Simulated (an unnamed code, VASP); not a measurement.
# CdFe: VASP beside the unnamed code

Wanted: the spread between two codes on one cell, functional and k mesh. The cell is invented: As first built, before any earlier steps moved the atoms: it takes the MgCd structure with some of its atoms replaced by other elements, volume scaled by an estimate. It may not be a known or stable phase. The cell comes out of the VASP series on this material, whose earlier steps may have relaxed, scaled or displaced it; both programs get it as it stands.

Program: the unnamed code. Level of theory: plane waves, with VASP 6.6.1 beside it; single point at PBE. Results are calculated unless marked as measured.

**1. The structure**

Symmetry: P-3m1, No. 164, trigonal system. Conventional cell: a = 2.940 Å, b = 2.940 Å, c = 9.004 Å, α = 90.00°, β = 90.00°, γ = 120.00°. Nearest to Cd lie 3 Fe at 2.87 Å and 9 Cd at 2.94 to 3.20 Å. Fe has 3 Fe at 2.38 Å and 3 Cd at 2.87 Å nearest. As first built, before any earlier steps moved the atoms: sites of the MgCd structure (space group 164) filled with other elements, volume scaled by an estimate. Farther neighbours are not listed.

**2. The unnamed code: single point, PBE**

The unnamed code runs on its default PAW (the set named soft_2) files.

A single point gives forces, pressure and levels at one fixed geometry, so differences don't come from the geometry; what else differs is listed under the comparison.

File input.yaml:

```yaml
crystal:
  lattice:
    - [2.939779589, 0.0, 0.0]
    - [-1.4698897945, 2.5459239069, 0.0]
    - [0.0, 0.0, 9.0044922567]
  atoms:
    - { symbol: Cd, position: [0.66666667, 0.33333333, 0.8494821704] }
    - { symbol: Cd, position: [0.33333333, 0.66666667, 0.1505178296] }
    - { symbol: Fe, position: [0.33333333, 0.66666667, 0.5924889712], spin: 3.0 }
    - { symbol: Fe, position: [0.66666667, 0.33333333, 0.4075110288], spin: 3.0 }
hamiltonian:
  xc: pbe
  pseudopotentials: { kind: paw }
magnetization:
  spin_polarized: true
kpoints:
  mp_grid: { grid: [10, 10, 3] }
scf:
  occupations: { method: fermi_dirac, width: 0.05 }
  n_extra_bands: 10
output:
  forces: true
  stress: true
  eigenvalues: true
```

On the command line:

```console
$ dft run input.yaml --threads 2 --pin off --max-ram 4608MiB --backend cpu --events-out ev --progress --plain --runs-dir out
```

Numbers of over 12 decimals in the logs are rounded to 6 here.

The log of the run:

```text
Warning: the band count 46 (scf.n_extra_bands) hosts the net moment |M| = 6.0000 μB (N_el = 72) but caps the reachable moment at 2·n_bands − N_el = 20.0000 μB, below the 47 bands that the automatic rule leaves for it — a moment growing past the seed, or the majority channel's smearing tail, pins there with fewer empty majority states than that count leaves; raise or omit scf.n_extra_bands unless the cap is intended
scf.n_extra_bands = 10 over 36 filled bands (N_el = 72.0): the run solves 46 bands
Engine: dft, aarch64-unknown-linux-gnu
Pseudopotentials: kind: paw
Pseudopotential: Cd, paw, valence charge 20, recommended cutoff 420 eV (normal), Cd.paw
Pseudopotential: Fe, paw, valence charge 16, recommended cutoff 420 eV (normal), Fe.paw
Functional definition: PBE
  parameter kappa = 0.804
  parameter beta = 0.066725
  exchange = pbe_x(kappa = kappa, mu = beta*pi^2/3)
  correlation = pbe_c(beta = beta)
Crystal: 4 atoms, lattice volume = 67.394 Å³
Basis set: ecut = 420 eV, 1279 PW (Γ), exchange–correlation on 40×40×128 points (8 copies of the dense FFT grid, shifted against one another)
Bands: 46, of which v1, the nominal top of the filled ones, is band 36 counted from 1 (35 counted from 0)
Symmetry: 12 space group operations
Space group: P-3m1 (ITA 164), of the structure as read, at distance tolerance 4.1e-5 Å
Magnetic group: BNS 164.85 (UNI 1315), of the structure as read, at distance tolerance 4.1e-5 Å
k-points: 36 of 300
Non-local potential: Cd, projectors of the file, l = 0: 3, l = 1: 2, l = 2: 2, l = 3: 1
Non-local potential: Fe, projectors of the file, l = 0: 3, l = 1: 2, l = 2: 3, l = 3: 1
PAW form: soft (Blöchl's): semilocal exchange-correlation on the pseudo side does not see the compensation charge
PAW one-centre angular grid: Cd, 590 points (default); XC on 64 Gauss nodes
PAW one-centre angular grid: Fe, 590 points (default); XC on 64 Gauss nodes
Initial density: superposition of atomic densities (chi_scale 0.1, normalization cell)
Starting moments: Σ|m| = 6 μB on 2 of 4 sites
Initial wavefunctions: pseudopotential atomic-orbital guess
Functional: x = pbe(κ = 0.804, μ = 0.219515), c = pbe(β = 0.066725)
SCF iter   1: F=—  HF=-25468.819138 eV  |F-HF|=—  |Δ(HF+E_count)|=         —  Δρ=4.03e-2 (↑2.33e-2 ↓4.03e-2)  dr2=1.87e1  dr2_m=1.65e-1  M=5.022 μB ∫|m|=5.209 μB  β_m=0.30  ethr=3.10e-3  ⟨swp⟩=5.8  Hψ=11049  notcnv=0  defer=12
Mixer restart at iter 1: flushing history
preconditioner: auto → Kerker (q_TF=auto, 2.759 Å⁻¹)  [metal: Δε(μ)=0.016 eV  Ē_g=9.597 eV  σ=0.050 eV  W_gap=0.08  n_scr=24 (ndim 8)  ℏωp=28.6 eV  f_vac=0.000  D(μ)=3.16/eV (n_scr^D=38)]
spin=Collinear: Kerker preconditioning applied to the charge; magnetization (m = ρ↑ − ρ↓) channel mixes plain (no charge-response kernel on spin).
SCF iter   2: F=—  HF=-25469.341581 eV  |F-HF|=—  |Δ(HF+E_count)|=   5.22e-1  Δρ=3.23e-2 (↑1.73e-2 ↓3.23e-2)  dr2=1.50e1  dr2_m=9.95e-2  M=4.946 μB ∫|m|=5.180 μB  β_m=0.59  ethr=3.10e-3  ⟨swp⟩=2.0  Hψ=4393  notcnv=0  defer=165
SCF iter   3: F=—  HF=-25468.619663 eV  |F-HF|=—  |Δ(HF+E_count)|=   7.22e-1  Δρ=1.01e-2 (↑1.01e-2 ↓9.97e-3)  dr2=1.98e0  dr2_m=6.03e-3  M=4.737 μB ∫|m|=5.247 μB  β_m=0.68  ethr=3.10e-3  ⟨swp⟩=3.4  Hψ=5841  notcnv=0  defer=178
SCF iter   4: F=—  HF=-25468.518553 eV  |F-HF|=—  |Δ(HF+E_count)|=   1.01e-1  Δρ=1.32e-2 (↑8.60e-3 ↓1.32e-2)  dr2=5.03e-2  dr2_m=6.66e-2  M=4.982 μB ∫|m|=5.467 μB  β_m=0.82  ethr=2.75e-3  ⟨swp⟩=2.6  Hψ=4776  notcnv=0  defer=181
SCF iter   5: F=—  HF=-25468.748938 eV  |F-HF|=—  |Δ(HF+E_count)|=   2.30e-1  Δρ=1.05e-2 (↑6.54e-3 ↓1.05e-2)  dr2=1.78e-1  dr2_m=3.14e-3  M=5.064 μB ∫|m|=5.511 μB  β_m=0.82  ethr=6.99e-5  ⟨swp⟩=2.3  Hψ=6160  notcnv=0  defer=202
SCF iter   6: F=—  HF=-25468.757659 eV  |F-HF|=—  |Δ(HF+E_count)|=   8.72e-3  Δρ=1.01e-2 (↑1.01e-2 ↓5.53e-3)  dr2=2.13e-1  dr2_m=3.66e-3  M=5.191 μB ∫|m|=5.590 μB  β_m=0.65  ethr=6.99e-5  ⟨swp⟩=3.2  Hψ=6761  notcnv=0  defer=202
SCF iter   7: F=—  HF=-25468.760312 eV  |F-HF|=—  |Δ(HF+E_count)|=   2.65e-3  Δρ=6.52e-3 (↑6.52e-3 ↓3.53e-3)  dr2=8.45e-2  dr2_m=1.45e-3  M=5.184 μB ∫|m|=5.592 μB  β_m=0.82  ethr=6.99e-5  ⟨swp⟩=2.1  Hψ=4701  notcnv=0  defer=209
SCF iter   8: F=—  HF=-25468.758259 eV  |F-HF|=—  |Δ(HF+E_count)|=   2.05e-3  Δρ=1.65e-3 (↑1.65e-3 ↓1.01e-3)  dr2=6.52e-3  dr2_m=6.69e-5  M=5.176 μB ∫|m|=5.593 μB  β_m=0.80  ethr=6.99e-5  ⟨swp⟩=2.0  Hψ=4383  notcnv=0  defer=209
SCF iter   9: F=—  HF=-25468.758003 eV  |F-HF|=—  |Δ(HF+E_count)|=   2.55e-4  Δρ=1.89e-4 (↑1.89e-4 ↓1.45e-4)  dr2=1.58e-4  dr2_m=3.71e-7  M=5.172 μB ∫|m|=5.592 μB  β_m=0.90  ethr=9.06e-6  ⟨swp⟩=1.9  Hψ=4262  notcnv=0  defer=208
SCF iter  10: F=—  HF=-25468.758003 eV  |F-HF|=—  |Δ(HF+E_count)|=   6.18e-8  Δρ=2.53e-5 (↑2.50e-5 ↓2.53e-5)  dr2=3.17e-6  dr2_m=3.45e-9  M=5.173 μB ∫|m|=5.593 μB  β_m=0.95  ethr=2.19e-7  ⟨swp⟩=1.8  Hψ=4008  notcnv=0  defer=208
SCF iter  11: F=—  HF=-25468.758004 eV  |F-HF|=—  |Δ(HF+E_count)|=   7.35e-7  Δρ=1.22e-5 (↑9.56e-6 ↓1.22e-5)  dr2=8.15e-7  dr2_m=2.48e-9  M=5.173 μB ∫|m|=5.593 μB  β_m=0.97  ethr=4.40e-9  ⟨swp⟩=2.2  Hψ=5382  notcnv=0  defer=208
SCF iter  12: F=—  HF=-25468.758004 eV  |F-HF|=—  |Δ(HF+E_count)|=   2.47e-8  Δρ=2.55e-6 (↑2.55e-6 ↓1.74e-6)  dr2=1.13e-8  dr2_m=7.25e-10  M=5.173 μB ∫|m|=5.593 μB  β_m=0.92  ethr=1.13e-9  ⟨swp⟩=1.5  Hψ=3404  notcnv=0  defer=208
SCF iter  13: F=-25468.758004 eV  HF=-25468.758004 eV  |F-HF|=4.27e-9  |Δ(HF+E_count)|=   2.90e-9  Δρ=1.31e-6 (↑8.88e-7 ↓1.31e-6)  dr2=5.23e-9  dr2_m=4.28e-11  M=5.173 μB ∫|m|=5.593 μB  ethr=1.57e-11  ⟨swp⟩=7.9  Hψ=13300  notcnv=0
SCF 1 converged in 13 iterations: F = -25468.758004 eV  dr2 = 5.23e-9
  greatest PAW one-centre occupation: 1.003 electrons in one spin orbital (limit 2), on the Fe atom at site 3 (counted from 0), in its partial waves of l = 1
SCF converged after 13 iterations
Magnetization: 5.1727 μB (38.5863 up, 33.4137 down)
Absolute magnetization: 5.5970 μB (∫|ρ↑−ρ↓|, with the PAW one-centre terms)
Spin contamination: 0.2149 ħ² per cell (⟨S²⟩ above its minimum at these occupations)
Per-site moments (μB) at R_I (Å): [(-0.023842, 1.183796), (-0.023842, 1.183796), (2.603533, 0.980944), (2.603533, 0.980944)]
Free energy (F): -25468.758004 eV
Harris-Foulkes:  -25468.758004 eV  (|F-HF|=4.27e-9)
Internal energy: -25468.731405 eV  (E = F + TS)
E sigma→0 (E₀):  -25468.744705 eV
Entropy (-TS):   -0.026599 eV (-6.650 meV/atom)
Fermi energy:    15.485372 eV
--- Per-component energies (eV) ---
  E_band       = -1265.982129
  E_kinetic    = 1705.724420
  E_local      = -10421.137792  (includes V_loc(G=0)·N_el)
  E_nonlocal   = 509.427817
  E_hartree    = 4682.892068
  E_xc         = -587.838495
  E_vxc        = -745.012097  (∫ρ·V_xc dr)
  E_paw        = -10900.819838  (= ΣΔE_a)
  E_vpaw       = -1680.765463  (= ΣTr[D̂ρ^β])
  E_aug_tail   = 0.001826  (compensation charges beyond the density's cutoff)
  E_ewald      = -10456.981411
  E_smearing   = -0.026599  (= −TS)
  E_closure    = 0.000000  (closes the sum)
  Σ components = -25468.758004   (vs F -25468.758004, Δ=0.00e0)
--- Forces (eV/Å), atoms counted from 1 ---
  atom   1  Cd     0.00000000    -0.00000000    -0.00285829
  atom   2  Cd     0.00000000     0.00000000     0.00285829
  atom   3  Fe     0.00000000    -0.00000000     0.06013229
  atom   4  Fe     0.00000000     0.00000000    -0.06013229
  max |Σ_I F_I| component: 1.85e-17 eV/Å
--- Stress (GPa, compression-positive) ---
        0.275819       0.000000      -0.000000
       -0.000000       0.275819       0.000000
       -0.000000       0.000000       0.483547
  P = ⅓ Tr σ = 0.3451 GPa (3.451 kbar)
--- Band table (eV; the first three rows and the last of 72) ---
  k-point 0 ↑: bands = [... 32 lower, 12.8960, 12.8960, 13.4004, 14.0958, 14.0958, 14.9725, 14.9725, 15.4653, ... 6 higher]
  k-point 1 ↑: bands = [... 32 lower, 12.8960, 12.8960, 12.9331, 14.0962, 14.0962, 14.5047, 14.9728, 14.9728, ... 6 higher]
  k-point 2 ↑: bands = [... 32 lower, 12.8970, 12.9627, 13.6071, 14.0557, 14.0955, 14.5226, 14.9819, 16.0889, ... 6 higher]
  k-point 35 ↓: bands = [... 32 lower, 15.3068, 15.6975, 16.3784, 17.1788, 17.2435, 17.7306, 17.8470, 18.2350, ... 6 higher]
```

It took 15 s on 2 threads of Arm Neoverse N1, shared host; peak memory 0.47 GiB; 30 s of CPU time.

The run ends at a pressure of 0.35 GPa, with forces up to 0.060 eV/Å.

**3. VASP: single point, PBE**

The same cell, functional, mesh and smearing now go to VASP, with its own data sets and cutoff.

Lines of VASP's logs that name or quote its potential files are left out.

File INCAR:

```
SYSTEM = CdFe
PREC = Accurate
ENCUT = 400
EDIFF = 1E-06
NELM = 100
ISMEAR = -1
SIGMA = 0.05
LREAL = .FALSE.
ALGO = Normal
GGA = PE
NBANDS = 28
ISPIN = 2
MAGMOM = 0 0 3 3
LMAXMIX = 4
LORBIT = 11
LWAVE = .FALSE.
LCHARG = .FALSE.
KPAR = 2
ISIF = 2
```

File POSCAR:

```
CdFe
1.0
    2.9397795890      0.0000000000      0.0000000000
   -1.4698897945      2.5459239069      0.0000000000
    0.0000000000      0.0000000000      9.0044922567
Cd Fe
2 2
Direct
    0.6666666700      0.3333333300      0.8494821704
    0.3333333300      0.6666666700      0.1505178296
    0.3333333300      0.6666666700      0.5924889712
    0.6666666700      0.3333333300      0.4075110288
```

File KPOINTS:

```
Automatic mesh
0
Gamma
10 10 3
0 0 0
```

PAW data sets: Cd and Fe (PBE family, release 64).

On the command line:

```console
$ mpirun -np 2 vasp_std
```

The log of the run:

```text
[banner, memory and clock lines left out]
running    2 mpi-ranks, on    1 nodes
 distrk:  each k-point on    1 cores,    2 groups
 distr:  one band on    1 cores,    1 groups

 POSCAR found type information on POSCAR CdFe
 POSCAR found :  2 types and       4 ions
 LDA part: xc-table for (Slater+PW92), standard interpolation
 POSCAR, INCAR and KPOINTS ok, starting setup
 FFT: planning ... GRIDC
 FFT: planning ... GRID_SOFT
 FFT: planning ... GRID
 WAVECAR not read
 entering main loop
       N       E                     dE             d eps       ncg     rms          rms(c)
DAV:   1     0.307099189376E+03    0.30710E+03   -0.16216E+04  4032   0.133E+03
DAV:   2    -0.128038825791E+00   -0.30723E+03   -0.28944E+03  4040   0.352E+02
DAV:   3    -0.182714348750E+02   -0.18143E+02   -0.17553E+02  4544   0.109E+02
DAV:   4    -0.185606414955E+02   -0.28921E+00   -0.28833E+00  4504   0.135E+01
DAV:   5    -0.185639914729E+02   -0.33500E-02   -0.33494E-02  4516   0.138E+00    0.128E+01
DAV:   6    -0.172787769790E+02    0.12852E+01   -0.13064E+01  4556   0.376E+01    0.897E+00
DAV:   7    -0.171062606067E+02    0.17252E+00   -0.68052E+00  5324   0.221E+01    0.850E+00
DAV:   8    -0.168867931495E+02    0.21947E+00   -0.83878E-01  5172   0.873E+00    0.340E+00
DAV:   9    -0.168698690797E+02    0.16924E-01   -0.27843E-01  5464   0.386E+00    0.148E+00
DAV:  10    -0.168705461117E+02   -0.67703E-03   -0.23668E-02  4704   0.154E+00    0.530E-01
DAV:  11    -0.168731158386E+02   -0.25697E-02   -0.59260E-03  4776   0.553E-01    0.109E-01
DAV:  12    -0.168732072883E+02   -0.91450E-04   -0.20892E-04  4680   0.105E-01    0.412E-02
DAV:  13    -0.168732187368E+02   -0.11448E-04   -0.90571E-06  4296   0.224E-02    0.195E-02
DAV:  14    -0.168732294159E+02   -0.10679E-04   -0.55246E-06  3952   0.186E-02    0.827E-03
DAV:  15    -0.168732312026E+02   -0.17867E-05   -0.10382E-06  2628   0.993E-03    0.237E-03
DAV:  16    -0.168732312113E+02   -0.87107E-08   -0.24248E-07  2212   0.439E-03
   1 F= -.16873231E+02 E0= -.16860049E+02  d E =-.263647E-01  mag=     5.2084
```

From OUTCAR (step 3):

```text
ion  position               nearest neighbor table
   1  0.667  0.333  0.849-   3 2.87   3 2.87   3 2.87   2 3.20   2 3.20   2 3.20
   2  0.333  0.667  0.151-   4 2.87   4 2.87   4 2.87   1 3.20   1 3.20   1 3.20
   3  0.333  0.667  0.592-   4 2.38   4 2.38   4 2.38   1 2.87   1 2.87   1 2.87
   4  0.667  0.333  0.408-   3 2.38   3 2.38   3 2.38   2 2.87   2 2.87   2 2.87

  LATTYP: Found a hexagonal cell.
 ALAT       =     2.9397795890
 C/A-ratio  =     3.0629820992

 Subroutine GETGRP returns: Found 12 space group operations
 (whereof 12 operations were pure point group operations)

The static configuration has the point symmetry D_3d.

 Found     36 irreducible k-points:

   k-points           NKPTS =     36   k-points in BZ     NKDIM =     36   number of bands    NBANDS=     28

   dimension x,y,z NGX =    20 NGY =   20 NGZ =   60
   dimension x,y,z NGXF=    40 NGYF=   40 NGZF=  120

   ENCUT  =  400.0 eV  29.40 Ry    5.42 a.u.   4.79  4.79 14.68*2*pi/ulx,y,z

   NELECT =      40.0000    total number of electrons

 k-points in reciprocal lattice and weights: Automatic mesh
   0.00000000  0.00000000  0.00000000       0.003
   0.10000000  0.00000000  0.00000000       0.020
   0.20000000  0.00000000  0.00000000       0.020
   0.30000000  0.00000000  0.00000000       0.020
   0.40000000  0.00000000  0.00000000       0.020
   0.50000000  0.00000000  0.00000000       0.010
   0.10000000  0.10000000  0.00000000       0.020
   0.20000000  0.10000000  0.00000000       0.040
   0.30000000  0.10000000  0.00000000       0.040
[...]
0.40000000  0.20000000  0.33333333       0.040
   0.30000000  0.30000000  0.33333333       0.040

 average (electrostatic) potential at core
       1 -38.4723       2 -38.4723       3 -45.4035       4 -45.4035

 E-fermi :   3.6939

 spin component 1
 k-point     1 :       0.0000    0.0000    0.0000
  band No.  band energies     occupation
    ...
     20       2.2854      1.00000
     21       2.2854      1.00000
     22       3.1262      0.99999
     23       3.1262      0.99999
     24       3.6898      0.52079
     25       5.4315      0.00000
     26      14.4412      0.00000
     27      14.4745      0.00000
     28      18.7040      0.00000

 k-point     2 :       0.1000    0.0000    0.0000
  band No.  band energies     occupation
    ...
     19       1.8112      1.00000
     20       2.2449      1.00000
     21       2.2846      1.00000
     22       2.6990      1.00000
     23       3.1359      0.99999
     24       4.2937      0.00001
     25       5.6135      0.00000
     26      14.6469      0.00000
     27      14.6774      0.00000
     28      16.1304      0.00000

 k-point     3 :       0.2000    0.0000    0.0000
  band No.  band energies     occupation
    ...
     19       2.0167      1.00000
     20       2.1365      1.00000
     21       2.3188      1.00000
     22       2.4036      1.00000
     23       3.1494      0.99998
     24       5.3343      0.00000
     25       6.1527      0.00000
     26      12.2888      0.00000
     27      14.1631      0.00000
     28      14.6749      0.00000

 k-point     4 :       0.3000    0.0000    0.0000
  band No.  band energies     occupation
    ...
     19       1.8298      1.00000
     20       2.2465      1.00000
     21       2.4230      1.00000
     22       2.5688      1.00000
     23       3.1475      0.99998
     24       6.6688      0.00000
     25       6.9919      0.00000
     26       8.6976      0.00000
     27      10.7429      0.00000
     28      11.5176      0.00000

 k-point     5 :       0.4000    0.0000    0.0000
  band No.  band energies     occupation
    ...
     19       2.2538      1.00000
     20       2.4976      1.00000
     21       2.5826      1.00000
     22       2.9998      1.00000
     23       3.1467      0.99998
     24       5.5340      0.00000
     25       7.0470      0.00000
     26       7.8121      0.00000
     27       8.4262      0.00000
     28       9.7684      0.00000

 k-point     6 :       0.5000    0.0000    0.0000
  band No.  band energies     occupation
    ...
     19       2.4034      1.00000
     20       2.7532      1.00000
     21       2.9719      1.00000
     22       3.1576      0.99998
     23       3.2629      0.99982
     24       4.3655      0.00000
     25       5.9651      0.00000
     26       6.0604      0.00000
     27       9.6467      0.00000
     28      10.8808      0.00000

  Total       -0.0246279     -0.0246279      0.0253522      0.0000000      0.0000000      0.0000000
  in kB       -0.5854886     -0.5854887      0.6027089      0.0000000      0.0000000      0.0000000
  external PRESSURE =      -0.1894228 kB  Pullay stress =       0.0000000 kB

  energy-cutoff  :      400.00
  volume of cell :       67.39
      direct lattice vectors                 reciprocal lattice vectors
     2.939779589  0.000000000  0.000000000     0.340161556  0.196392358  0.000000000
    -1.469889795  2.545923907  0.000000000     0.000000000  0.392784716  0.000000000
     0.000000000  0.000000000  9.004492257     0.000000000  0.000000000  0.111055679

 POSITION                                       TOTAL-FORCE (eV/Angst)
 -----------------------------------------------------------------------------------
      1.46989      0.84864      7.64916        -0.000000      0.000000      0.002678
     -0.00000      1.69728      1.35534         0.000000     -0.000000     -0.002678
     -0.00000      1.69728      5.33506         0.000000     -0.000000     -0.003250
      1.46989      0.84864      3.66943        -0.000000      0.000000      0.003250
 -----------------------------------------------------------------------------------
    total drift:                               -0.000000      0.000000      0.000000

  FREE ENERGIE OF THE ION-ELECTRON SYSTEM (eV)
  ---------------------------------------------------
  free  energy   TOTEN  =       -16.8732312113 eV

  energy  without entropy=      -16.8468665047  energy(sigma->0) =      -16.86004886

 total charge
# of ion       s       p       d       tot
------------------------------------------
    1        0.536   0.364   9.475  10.375
    2        0.536   0.364   9.475  10.375
    3        0.426   0.378   6.199   7.004
    4        0.426   0.378   6.199   7.004
--------------------------------------------------
tot          1.925   1.484  31.349  34.758

 magnetization (x)
# of ion       s       p       d       tot
------------------------------------------
    1       -0.016  -0.012   0.004  -0.024
    2       -0.016  -0.012   0.004  -0.024
    3       -0.009  -0.025   2.658   2.624
    4       -0.009  -0.025   2.658   2.624
--------------------------------------------------
tot         -0.050  -0.073   5.324   5.201

[... 6 further parts left out ...]
```

The run ends at a pressure of -0.02 GPa, with forces up to 0.0032 eV/Å.

**4. Comparison**

Known differences besides the PAW data sets themselves: the data sets hold 72 valence electrons in the unnamed code (default PAW (the set named soft_2) files) and 40 in VASP; the cutoff is 420 eV in the unnamed code and 400 eV in VASP; VASP leaves aspherical gradient terms in its spheres out (LASPH is not set), the unnamed code keeps them; site moments are counted in spheres of each program's own size. Total energies have different zeros and are not compared.

Compared:

```csv
quantity,unnamed code,VASP,difference
pressure (GPa),0.35,-0.02,+0.36
total moment (μB),5.17,5.21,-0.04
moment on Fe4 (μB),2.60,2.62,-0.02
moment on Fe3 (μB),2.60,2.62,-0.02
```

At this near-relaxed geometry the largest component of a force difference is 63 meV/Å. The unnamed code's pressure holds a Pulay correction of 0.07 GPa; VASP's holds none.

**5. Further runs**

The difference is large enough to ask for its cause, so further runs change the set-up of one program at a time, as the table lists.

```csv
run,r.m.s. force difference (meV/Å)
as above,26
The unnamed code's larger PAW set (cutoff 950 eV),26
norm-conserving potentials (cutoff 1225 eV),21
```

Wall times of the further runs, in the table's order: the unnamed code 47 s and the unnamed code 53 s, on 2 threads of Arm Neoverse N1, shared host.

**6. Results**

```yaml
r_m_s_force_difference_single_point_pbe: 26 meV/Å
```

The r.m.s. force difference is 26 meV/Å (single point, PBE), beyond the 12 meV/Å picked in this series as the mark of a large difference. For single point, PBE: no further run halves the r.m.s. force difference; only the unnamed code's side was varied, and the unnamed code's runs with other potentials lie closer to each other than to VASP, which for this quantity points to VASP's side; this was not tested here. How closely two codes agree says nothing of how well the functional describes the real material.

[Lines on the potential files, build, host, timing and source positions are cut from VASP's logs without a mark.]

[Logs are printed without paths, hosts, clocks, repeated set-up lines and the standing remarks that a program may print on its own settings, such as how far it seeks lower states.]

[Hosts, paths, dates, database ids (printed as entryN), source tags and the programs' standing remarks are cut or masked in the printed files.]
